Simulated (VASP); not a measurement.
**Dynamics of Tl (Thallium) at finite temperature**

How do the atoms of Tl (Thallium) move at these temperatures? The start is a cell from a database of measured crystal structures.

Method: PBEsol; plane waves and PAW (Tl), in VASP 6.6.1.

Report form: the programs' logs are mostly left out.

## 1. The structure

The structure is hexagonal, space group P6_3/mmc (No. 194). The conventional cell has a = 3.456 Å, b = 3.456 Å, c = 5.525 Å, α = 90.00°, β = 90.00°, γ = 120.00°. Nearest to Tl lie 12 Tl at 3.41 to 3.46 Å.

Coordinates:

```xyz
2
Lattice="3.4560 0.0000 0.0000 -1.7280 2.9930 0.0000 0.0000 0.0000 5.5250" Properties=species:S:1:pos:R:3 pbc="T T T"
Tl    1.7280    0.9977    4.1438
Tl    0.0000    1.9953    1.3813
```

## 2. Relax the host

First cell and atoms are relaxed at a raised cutoff, so that later runs start from this functional's own cell.

Input file INCAR:

```
SYSTEM = Tl
PREC = Accurate
ENCUT = 350
EDIFF = 1E-06
NELM = 120
ISMEAR = 1
SIGMA = 0.15
LREAL = .FALSE.
ALGO = Normal
GGA = PS
NBANDS = 9
LORBIT = 11
LWAVE = .FALSE.
LCHARG = .FALSE.
KPAR = 4
LASPH = .TRUE.
IBRION = 2
NSW = 40
ISIF = 3
EDIFFG = -0.02
POTIM = 0.4
```

Input file POSCAR:

```
Tl
1.0
    3.4560000000      0.0000000000      0.0000000000
   -1.7280000000      2.9929837955      0.0000000000
    0.0000000000      0.0000000000      5.5250000000
Tl
2
Direct
    0.6666666667      0.3333333333      0.7500000000
    0.3333333333      0.6666666667      0.2500000000
```

Input file KPOINTS:

```
Automatic mesh
0
Gamma
11 11 6
0 0 0
```

Potentials, in the order of the species: Tl (PBE family, release 64).

Command:

```sh
$ mpirun -np 4 vasp_std
```

Wall time 9.4 s (4 MPI ranks of Intel Xeon Platinum 8559C (Emerald Rapids), shared host); peak memory 0.63 GiB.

The k-mesh is coarse for a metal. The PAW data sets were made with PBE, which is usual practice but a small mismatch for other functionals. The data set Tl keeps the semicore shell frozen, which is cheaper and a little less accurate. The run keeps the 24 symmetry operations of its start, so it cannot find a distortion of lower symmetry.

Step by step:

```tsv
step	energy less that of the first step (eV)	largest force (eV/Å)	pressure (GPa)	volume (Å³)
1	0.0000	0.0000	-0.18	57.15
2	-0.0002	0.0000	-0.05	56.94
3	-0.0003	0.0000	0.06	56.76
4	-0.0004	0.0000	0.04	56.76
5	-0.0005	0.0000	0.02	56.77
```

```tsv
conventional cell, symmetrised	before	after	change
a (Å)	3.456	3.437	-0.5 %
b (Å)	3.456	3.437	-0.5 %
c (Å)	5.525	5.549	+0.4 %
volume (Å³/atom)	28.57	28.39	-0.7 %
```

Final coordinates:

```xyz
2
Lattice="3.4372 0.0000 0.0000 -1.7186 2.9767 0.0000 0.0000 0.0000 5.5487" Properties=species:S:1:pos:R:3 pbc="T T T"
Tl    1.7186    0.9922    4.1615
Tl    0.0000    1.9844    1.3872
```

Numbers from this step:

| Quantity | Value |
| --- | --- |
| electronic cycles | 27 |
| electrons | 6 |
| free energy (TOTEN) | -5.301 eV |
| energy at zero smearing | -5.300 eV |
| Fermi energy | 4.421 eV |
| labelled metallic, from the levels on this mesh | yes |

The run ended after 5 ionic steps, 0.000 eV below its first step, once forces and stress met EDIFFG = -0.02.

## 3. Molecular dynamics

System of this step: Tl (Thallium). Symmetry: P6_3/mmc, No. 194, hexagonal system. Conventional cell: a = 3.437 Å, b = 3.437 Å, c = 5.549 Å, α = 90.00°, β = 90.00°, γ = 120.00°. Nearest to Tl lie 12 Tl at 3.41 to 3.44 Å.

Few k-points, a looser threshold and, at fixed cell, a modest cutoff make many steps affordable, at some cost in the accuracy of forces and more in that of pressure. The electronic smearing is set to the highest ionic temperature of the stage, and to no less than 300 K.

Input file INCAR:

```
SYSTEM = Tl
PREC = Normal
ENCUT = 220
EDIFF = 1E-04
NELM = 120
ISMEAR = -1
SIGMA = 0.1379
LREAL = Auto
ALGO = VeryFast
GGA = PS
NBANDS = 80
LWAVE = .FALSE.
LCHARG = .FALSE.
KPAR = 4
LASPH = .TRUE.
IBRION = 0
NSW = 120
POTIM = 2
TEBEG = 1600
TEEND = 1600
ISYM = 0
ISIF = 2
NELMIN = 4
MAXMIX = 40
NBLOCK = 1
RANDOM_SEED = 760712 0 0
NWRITE = 1
MDALGO = 1
ANDERSEN_PROB = 0.1
```

Input file POSCAR:

```
Tl
1.0
   10.3114538703      0.0000000000      0.0000000000
   -5.1557269350      8.9299810017      0.0000000000
    0.0000000000      0.0000000000     11.0974218128
Tl
36
Direct
    0.2222222222      0.1111111111      0.3750000000
    0.2222222222      0.1111111111      0.8750000000
    0.2222222222      0.4444444444      0.3750000000
    0.2222222222      0.4444444444      0.8750000000
    0.2222222222      0.7777777778      0.3750000000
    0.2222222222      0.7777777778      0.8750000000
    0.5555555556      0.1111111111      0.3750000000
    0.5555555556      0.1111111111      0.8750000000
    0.5555555556      0.4444444444      0.3750000000
    0.5555555556      0.4444444444      0.8750000000
    0.5555555556      0.7777777778      0.3750000000
    0.5555555556      0.7777777778      0.8750000000
    0.8888888889      0.1111111111      0.3750000000
    0.8888888889      0.1111111111      0.8750000000
    0.8888888889      0.4444444444      0.3750000000
    0.8888888889      0.4444444444      0.8750000000
    0.8888888889      0.7777777778      0.3750000000
    0.8888888889      0.7777777778      0.8750000000
    0.1111111111      0.2222222222      0.1250000000
    0.1111111111      0.2222222222      0.6250000000
    0.1111111111      0.5555555556      0.1250000000
    0.1111111111      0.5555555556      0.6250000000
    0.1111111111      0.8888888889      0.1250000000
    0.1111111111      0.8888888889      0.6250000000
    0.4444444444      0.2222222222      0.1250000000
    0.4444444444      0.2222222222      0.6250000000
    0.4444444444      0.5555555556      0.1250000000
    0.4444444444      0.5555555556      0.6250000000
    0.4444444444      0.8888888889      0.1250000000
    0.4444444444      0.8888888889      0.6250000000
    0.7777777778      0.2222222222      0.1250000000
    0.7777777778      0.2222222222      0.6250000000
    0.7777777778      0.5555555556      0.1250000000
    0.7777777778      0.5555555556      0.6250000000
    0.7777777778      0.8888888889      0.1250000000
    0.7777777778      0.8888888889      0.6250000000
```

Input file KPOINTS:

```
Automatic mesh
0
Gamma
2 2 2
0 0 0
```

Command:

```sh
$ mpirun -np 4 vasp_std
```

The job ended after 26 min (4 MPI ranks; peak memory 2.1 GiB; 1.7 h of CPU time).

Rows from the run:

```tsv
time (fs)	T (K)	potential (meV/atom)
2.0	1600	0.0
18.0	1680	3.7
34.0	1384	11.1
50.0	1614	16.4
66.0	1803	26.9
82.0	1336	39.5
98.0	1183	46.5
114.0	1131	51.4
128.0	1614	58.2
144.0	1387	59.2
160.0	1519	58.1
176.0	1317	60.0
192.0	1260	65.4
208.0	1238	73.0
224.0	1396	82.0
240.0	1517	93.7
```

Mean square displacement at the end: Tl 0.10 Å².

Positions (Å) and forces (eV/Å) at 240.0 fs:

```xyz
36
Lattice="10.311 0.000 0.000 -5.156 8.930 0.000 0.000 0.000 11.097" Properties=species:S:1:pos:R:3:forces:R:3 pbc="T T T"
Tl    1.724    1.297    4.299    0.130   -0.457    0.124
Tl    1.616    1.083    9.719    0.294   -0.345    0.033
Tl   -0.012    3.982    4.235   -0.298    0.196   -0.099
Tl   -0.009    3.854    9.959    0.571    0.303   -0.638
Tl   -1.639    7.136    4.159   -0.350   -0.040   -0.246
Tl   -1.887    6.817    9.633    0.020    0.281    0.112
Tl    5.087    1.096    3.971    0.208    0.025    0.688
Tl    4.907    1.553    9.675    0.543   -1.249    1.451
Tl    3.214    4.273    3.980    0.444   -0.048    0.432
Tl    3.546    4.108    9.735   -0.395    0.393    0.096
Tl    1.581    7.172    4.020   -0.074   -0.393    0.344
Tl    1.817    6.937    9.557   -0.877   -0.214    0.079
Tl    8.797    0.472    4.017   -0.012    0.723   -0.090
Tl    8.733    0.789    9.758   -0.183    0.282    0.151
Tl    6.862    3.949    3.968    0.230    0.035    0.450
Tl    7.307    3.647    9.676   -0.389    0.292   -0.183
Tl    5.245    6.866    4.657   -0.548   -0.131   -2.099
Tl    5.023    6.768    9.657    0.623    0.100    0.213
Tl   -0.027    1.977    1.416   -0.335   -0.249    0.302
Tl    0.246    1.868    6.893   -0.387    0.364    0.252
Tl   -1.679    4.914    1.283    0.051    0.250    0.506
Tl   -1.692    5.171    6.776    0.314   -0.797    0.095
Tl   -3.448    7.820    1.394   -0.180    0.070    0.038
Tl   -3.751    7.751    6.911    1.324    1.604    1.168
Tl    3.173    1.849    1.670    0.206    0.042   -0.729
Tl    3.795    2.095    7.156   -1.275    0.065   -1.393
Tl    1.924    4.866    1.281   -0.608   -0.005   -0.155
Tl    2.067    4.929    6.875   -0.172   -0.054    0.057
Tl   -0.054    7.928    1.355   -0.184    0.060   -0.521
Tl   -0.093    7.700    6.979    0.300    0.568    0.077
Tl    6.566    2.237    1.407    0.256   -0.569   -0.360
Tl    6.681    1.915    7.066    1.098   -0.207   -0.657
Tl    5.133    5.060    1.476    0.162    0.192   -0.107
Tl    5.562    5.062    6.871   -0.633   -1.676    0.745
Tl    3.121    7.745    1.167    0.460    0.414    0.284
Tl    3.368    8.055    7.104   -0.332    0.173   -0.419
```

This step gave:

```yaml
electronic_cycles: 494
electrons: 108
mean_temperature_over_the_second_half: 1398 K
mean_potential_energy_over_the_second_half: -2.584 eV/atom
```

Second half of the stage. The pair distribution g(r), Tl-Tl by r; read off at these points:

```tsv
r (Å)	pair distribution g(r), Tl-Tl
0.04	0
0.21	0
0.47	0
0.64	0
0.90	0
1.07	0
1.24	0
1.50	0
1.67	0
1.84	0
2.10	0
2.27	0
2.53	0
2.70	0
2.87	0.266
3.13	1.81
3.30	4.20
3.39	4.38
3.47	2.82
3.56	3.45
3.73	1.29
3.90	0.33
4.16	0.042
4.33	0.047
4.50	0.405
4.76	0.942
4.93	1.05
5.10	0.617
5.36	0.326
5.53	0.695
5.79	1.72
5.96	2.09
```

Beyond half the shortest lattice vector, 5.2 Å, g(r) counts periodic images.

From every step, with the plain mean of all displacements taken off; figures from the saved frames alone differ a little. Table of mean square displacement, Tl by time:

time (fs), mean square displacement, Tl (Å²) and a bar:
```
       10      0.002 
       20      0.006 #
       30      0.011 ###
       40      0.016 ####
       50      0.020 ######
       60      0.027 ########
       70      0.035 ##########
       80      0.045 ##############
       90      0.053 ################
      100      0.058 ##################
      110      0.061 ###################
      120      0.065 ####################
      130      0.067 #####################
      140      0.069 #####################
      150      0.070 ######################
      160      0.071 ######################
      170      0.072 #######################
      180      0.073 #######################
      190      0.076 ########################
      200      0.079 #########################
      210      0.083 ##########################
      220      0.089 ############################
      230      0.096 ##############################
```

## 4. Molecular dynamics, bad settings

Input file INCAR:

```
SYSTEM = Tl
PREC = Normal
ENCUT = 220
EDIFF = 1E-04
NELM = 3
ISMEAR = -1
SIGMA = 0.1379
LREAL = Auto
ALGO = Fast
GGA = PS
NBANDS = 80
LWAVE = .FALSE.
LCHARG = .FALSE.
KPAR = 4
LASPH = .TRUE.
IBRION = 0
NSW = 30
POTIM = 2
TEBEG = 600
MDALGO = 1
ANDERSEN_PROB = 0
ISYM = 0
NWRITE = 1
NELMIN = 2
```

POSCAR is that of step 3.

KPOINTS is that of step 3.

Command:

```sh
$ mpirun -np 4 vasp_std
```

It took 4.8 min on 4 MPI ranks; peak memory 2.1 GiB.

Some steps ended short of EDIFF, so their forces, and the trajectory built on them, are unreliable. The fault in the input: too few electronic steps.

## 5. What came out

```json
{
 "stage 1 (andersen, 1600 to 1600 K)": "mean temperature over the second half 1398 K"
}
```

**Reading.** Over the second half of the last stage the temperature averages 1398 K, against a target of 1600 K at its end. The stage lasts 238 fs, and over its second half the mean square displacements average 0.077 Å² for Tl. In the last stage some displacements still grow at the end, so the places and amplitudes are not settled. The run is short and the cell small, so averages carry sampling noise and a crystal can overheat past its melting point. The mean temperature lies 13 % under its target: the short run had not settled, so its averages are not those of equilibrium. Pair distances beyond half the cell's width count periodic images.

[Lines on the potential files, build, host, timing and source positions are cut from VASP's logs without a mark.]

[Logs are printed without paths, hosts, clocks, repeated set-up lines and the standing remarks that a program may print on its own settings, such as how far it seeks lower states.]

[Hosts, paths, dates, database ids (printed as entryN), source tags and the programs' standing remarks are cut or masked in the printed files.]

[Runs that stopped without an error message from VASP are left out.]
